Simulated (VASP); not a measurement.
# Sr2H3NO6 (P-62m) in VASP: a series of runs, part 2 of 2

VASP 6.6.1. The steps go on from the part before.

### 3 Electric field gradients, r2SCAN

POSCAR reads:

```
Sr2H3NO6
1.0
    6.6037000000      0.0000000000      0.0000000000
   -3.3018500000      5.7189719590      0.0000000000
    0.0000000000      0.0000000000      3.5585000000
Sr H N O
2 3 1 6
Direct
    0.6666666667      0.3333333333      0.0000000000
    0.3333333333      0.6666666667      0.0000000000
    0.3076775147      0.3076775147      0.5000000000
    0.0000000000      0.6923224853      0.5000000000
    0.6923224853      0.0000000000      0.5000000000
    0.0000000000      0.0000000000      0.0000000000
    0.0000000000      0.1908914586      0.0000000000
    0.1908914586      0.0000000000      0.0000000000
    0.8091085414      0.8091085414      0.0000000000
    0.4547905377      0.4547905377      0.5000000000
    0.0000000000      0.5452094623      0.5000000000
    0.5452094623      0.0000000000      0.5000000000
```

INCAR.step1 reads:

```
  PREC = Accurate
  ENCUT = 520
  ISMEAR = -1
  SIGMA = 0.02
  LREAL = F
  LASPH = T
  NELM = 100
  NBANDS = 44
  GGA = PE
  ALGO = Normal
  EDIFF = 1E-4
  LWAVE = T
  LCHARG = F
```

INCAR.step2 reads:

```
  PREC = Accurate
  ENCUT = 520
  EDIFF = 1E-8
  ISMEAR = -1
  SIGMA = 0.02
  LREAL = F
  LASPH = T
  NELM = 100
  ALGO = Normal
  ISIF = 2
  LWAVE = F
  LCHARG = F
  METAGGA = R2SCAN
  LMIXTAU = T
  LEFG = T
  NBANDS = 44
  ISTART = 1
```

KPOINTS reads:

```
Automatic mesh
0
Gamma
  4 4 6
```

Potentials or basis: VASP PAW PBE potentials, release 64 (Sr_sv, H, N, O).

Run with:

```
cat potpaw_PBE.64/Sr_sv/POTCAR potpaw_PBE.64/H/POTCAR potpaw_PBE.64/N/POTCAR potpaw_PBE.64/O/POTCAR > POTCAR
cp INCAR.step1 INCAR
mpirun -np 1 vasp_std > vasp.out
cp INCAR.step2 INCAR
mpirun -np 1 vasp_std > vasp.out
```

OUTCAR:

```text
PREC = Accurate
   ENCUT = 520
   EDIFF = 1E-8
   ISMEAR = -1
   LREAL = F
   LASPH = T
   NELM = 100
   ISIF = 2
   METAGGA = R2SCAN
   ISTART = 1

 ion  position               nearest neighbor table
   1  0.667  0.333  0.000-  12 2.62  12 2.62  11 2.62  11 2.62  10 2.62  10 2.62   7 2.79   8 2.79
                             9 2.79   5 2.90   5 2.90   4 2.90   4 2.90   3 2.90   3 2.90   2 3.81
   2  0.333  0.667  0.000-  11 2.62  11 2.62  12 2.62  12 2.62  10 2.62  10 2.62   8 2.79   7 2.79
                             9 2.79   4 2.90   4 2.90   5 2.90   5 2.90   3 2.90   3 2.90   1 3.81
   3  0.308  0.308  0.500-  10 0.97   1 2.90   1 2.90   2 2.90   2 2.90
   4  0.000  0.692  0.500-  11 0.97   2 2.90   2 2.90   1 2.90   1 2.90
   5  0.692  0.000  0.500-  12 0.97   1 2.90   1 2.90   2 2.90   2 2.90
   6  0.000  0.000  0.000-   8 1.26   7 1.26   9 1.26
   7  0.000  0.191  0.000-   6 1.26   1 2.79   2 2.79
   8  0.191  0.000  0.000-   6 1.26   2 2.79   1 2.79
   9  0.809  0.809  0.000-   6 1.26   2 2.79   1 2.79
  10  0.455  0.455  0.500-   3 0.97   1 2.62   1 2.62   2 2.62   2 2.62
  11  0.000  0.545  0.500-   4 0.97   2 2.62   2 2.62   1 2.62   1 2.62
  12  0.545  0.000  0.500-   5 0.97   1 2.62   1 2.62   2 2.62   2 2.62

  LATTYP: Found a hexagonal cell.
 ALAT       =     6.6037000000
 C/A-ratio  =     0.5388645759

  Lattice vectors:

 A1 = (   6.6037000000,   0.0000000000,   0.0000000000)
 A2 = (  -3.3018500000,   5.7189719590,   0.0000000000)
 A3 = (   0.0000000000,   0.0000000000,   3.5585000000)

Analysis of symmetry for initial positions (statically):
=====================================================================
 Subroutine PRICEL returns:
 Original cell was already a primitive cell.

 Routine SETGRP: Setting up the symmetry group for a
 hexagonal supercell.

 Subroutine GETGRP returns: Found 12 space group operations
 (whereof 12 operations were pure point group operations)
 out of a pool of 24 trial point group operations.

The static configuration has the point symmetry D_3h.

Analysis of symmetry for dynamics (positions and initial velocities):
=====================================================================
 Subroutine PRICEL returns:
 Original cell was already a primitive cell.

 Routine SETGRP: Setting up the symmetry group for a
 hexagonal supercell.

 Subroutine GETGRP returns: Found 12 space group operations
 (whereof 12 operations were pure point group operations)
 out of a pool of 24 trial point group operations.

The dynamic configuration has the point symmetry D_3h.

 Subroutine INISYM returns: Found 12 space group operations
 (whereof 12 operations are pure point group operations),
 and found     1 'primitive' translations

----------------------------------------------------------------------------------------

                                     Primitive cell

  volume of cell :     134.3916

  direct lattice vectors                    reciprocal lattice vectors
     6.603700000  0.000000000  0.000000000     0.151430259  0.087428301  0.000000000
    -3.301850000  5.718971959  0.000000000     0.000000000  0.174856601  0.000000000
[... 155 lines left out ...]
      2     -32.7405      2.00000
      3     -27.4037      2.00000
      4     -21.6117      2.00000
      5     -21.6117      2.00000
      6     -18.0377      2.00000
[... 741 lines left out ...]
     43      10.7845      0.00000
     44      10.8103      0.00000

------------------------ aborting loop because EDIFF is reached ----------------------------------------

  FORCE on cell =-STRESS in cart. coord.  units (eV):
  Direction    XX          YY          ZZ          XY          YZ          ZX
  --------------------------------------------------------------------------------------
  -------------------------------------------------------------------------------------
  Total       -0.4092483     -0.4092483     -0.0975898      0.0000000     -0.0000000     -0.0000000
  in kB       -4.8789370     -4.8789370     -1.1634365      0.0000000     -0.0000000     -0.0000000
  external PRESSURE =      -3.6404368 kB  Pullay stress =       0.0000000 kB

 VOLUME and BASIS-vectors are now :
 -----------------------------------------------------------------------------
  energy-cutoff  :      520.00
  volume of cell :      134.39
      direct lattice vectors                 reciprocal lattice vectors
     6.603700000  0.000000000  0.000000000     0.151430259  0.087428301  0.000000000
    -3.301850000  5.718971959  0.000000000     0.000000000  0.174856601  0.000000000
     0.000000000  0.000000000  3.558500000     0.000000000  0.000000000  0.281017283

 POSITION                                       TOTAL-FORCE (eV/Angst)
 -----------------------------------------------------------------------------------
      3.30185      1.90632      0.00000         0.000000     -0.000000     -0.000000
     -0.00000      3.81265      0.00000         0.000000      0.000000     -0.000000
      1.01591      1.75960      1.77925         0.091478      0.158444     -0.000000
     -2.28594      3.95937      1.77925         0.091478     -0.158444     -0.000000
      4.57189      0.00000      1.77925        -0.182956     -0.000000     -0.000000
      0.00000      0.00000      0.00000         0.000000      0.000000     -0.000000
     -0.63029      1.09170      0.00000         0.021975     -0.038062     -0.000000
      1.26059      0.00000      0.00000        -0.043951     -0.000000     -0.000000
      2.67156      4.62727      0.00000         0.021975      0.038062      0.000000
      1.50165      2.60093      1.77925        -0.102886     -0.178204      0.000000
     -1.80020      3.11804      1.77925        -0.102886      0.178204     -0.000000
      3.60040      0.00000      1.77925         0.205772      0.000000      0.000000
 -----------------------------------------------------------------------------------
    total drift:                               -0.000002     -0.000003     -0.000000

  FREE ENERGIE OF THE ION-ELECTRON SYSTEM (eV)
  ---------------------------------------------------
  free  energy   TOTEN  =      -105.7490293335 eV

  energy  without entropy=     -105.7490293335  energy(sigma->0) =     -105.74902933

 Electric field gradients (V/A^2)
---------------------------------------------------------------------
 ion       V_xx      V_yy      V_zz      V_xy      V_xz      V_yz
---------------------------------------------------------------------
   1      19.404    19.404   -38.808     0.000     0.000     0.000
   2      19.404    19.404   -38.808     0.000     0.000    -0.000
   3      -5.533    27.447   -21.914    28.562    -0.000     0.000
   4      -5.534    27.448   -21.914   -28.558    -0.000     0.000
   5      43.934   -22.020   -21.914     0.002     0.000    -0.000
   6      -0.322    -0.324     0.646    -0.002     0.000    -0.000
   7     -96.529   115.329   -18.799  -183.478     0.000     0.000
   8     221.261  -202.462   -18.799    -0.002     0.000     0.000
   9     -96.530   115.330   -18.800   183.476     0.000     0.000
  10     -17.353    84.101   -66.748    87.861    -0.000    -0.000
  11     -17.352    84.100   -66.748   -87.864    -0.000     0.000
  12     134.829   -68.081   -66.748    -0.001    -0.000    -0.000
---------------------------------------------------------------------

 Electric field gradients after diagonalization (V/A^2)
 (convention: |V_zz| > |V_xx| > |V_yy|)
----------------------------------------------------------------------
 ion       V_xx      V_yy      V_zz     asymmetry (V_yy - V_xx)/ V_zz
----------------------------------------------------------------------
   1      19.404    19.404   -38.808       0.000
   2      19.404    19.404   -38.808       0.000
   3     -22.023   -21.914    43.937       0.002
   4     -22.020   -21.914    43.934       0.002
   5     -22.020   -21.914    43.934       0.002
   6      -0.325    -0.321     0.646       0.007
   7    -202.462   -18.799   221.261       0.830
   8    -202.462   -18.799   221.261       0.830
   9    -202.460   -18.800   221.260       0.830
  10     -68.079   -66.748   134.828       0.010
  11     -68.081   -66.748   134.829       0.010
  12     -68.081   -66.748   134.829       0.010
----------------------------------------------------------------------

           NMR quadrupolar parameters

 Cq : quadrupolar parameter    Cq=e*Q*V_zz/h
 eta: asymmetry parameters     (V_yy - V_xx)/ V_zz
 Q  : nuclear electric quadrupole moment in mb (millibarn)
----------------------------------------------------------------------
 ion       Cq(MHz)       eta       Q (mb)
----------------------------------------------------------------------
   1      -0.094       0.000       1.000
   2      -0.094       0.000       1.000
   3       0.106       0.002       1.000
   4       0.106       0.002       1.000
   5       0.106       0.002       1.000
   6       0.002       0.007       1.000
   7       0.535       0.830       1.000
   8       0.535       0.830       1.000
   9       0.535       0.830       1.000
  10       0.326       0.010       1.000
  11       0.326       0.010       1.000
  12       0.326       0.010       1.000
----------------------------------------------------------------------
```

Wall time 5.1 min (1 thread of Intel Xeon 6975P-C (Granite Rapids), shared host); peak memory 0.33 GiB.

Results:

- Free energy: -105.7490 eV
- Pressure: -0.4 GPa
- Largest force: 0.206 eV/Å
- Band gap on the k mesh: 3.20 eV, indirect (least direct gap 3.68 eV)

Forces on the atoms (eV/Å):
```
Sr   0.000  0.000  0.000
Sr   0.000  0.000  0.000
H    0.091  0.158  0.000
H    0.091 -0.158  0.000
H   -0.183  0.000  0.000
N    0.000  0.000  0.000
O    0.022 -0.038  0.000
O   -0.044  0.000  0.000
O    0.022  0.038  0.000
O   -0.103 -0.178  0.000
O   -0.103  0.178  0.000
O    0.206  0.000  0.000
```

Stress tensor (GPa, compression positive):
```
-0.49  0.00  0.00
 0.00 -0.49  0.00
 0.00  0.00 -0.12
```

Electric field gradients, principal values (V/Å²):
| atom | Vxx | Vyy | Vzz |
| --- | --- | --- | --- |
| 1 Sr | 19.404 | 19.404 | -38.808 |
| 2 Sr | 19.404 | 19.404 | -38.808 |
| 3 H | -21.914 | -22.023 | 43.937 |
| 4 H | -21.914 | -22.020 | 43.934 |
| 5 H | -21.914 | -22.020 | 43.934 |
| 6 N | -0.321 | -0.325 | 0.646 |
| 7 O | -18.799 | -202.462 | 221.261 |
| 8 O | -18.799 | -202.462 | 221.261 |
| 9 O | -18.800 | -202.460 | 221.260 |
| 10 O | -66.748 | -68.079 | 134.828 |
| 11 O | -66.748 | -68.081 | 134.829 |
| 12 O | -66.748 | -68.081 | 134.829 |

Caveat: the PAW data sets were made with another functional, which shifts forces and pressure a little. r2SCAN opens gaps a little over a GGA but as a rule still falls short of measured ones.
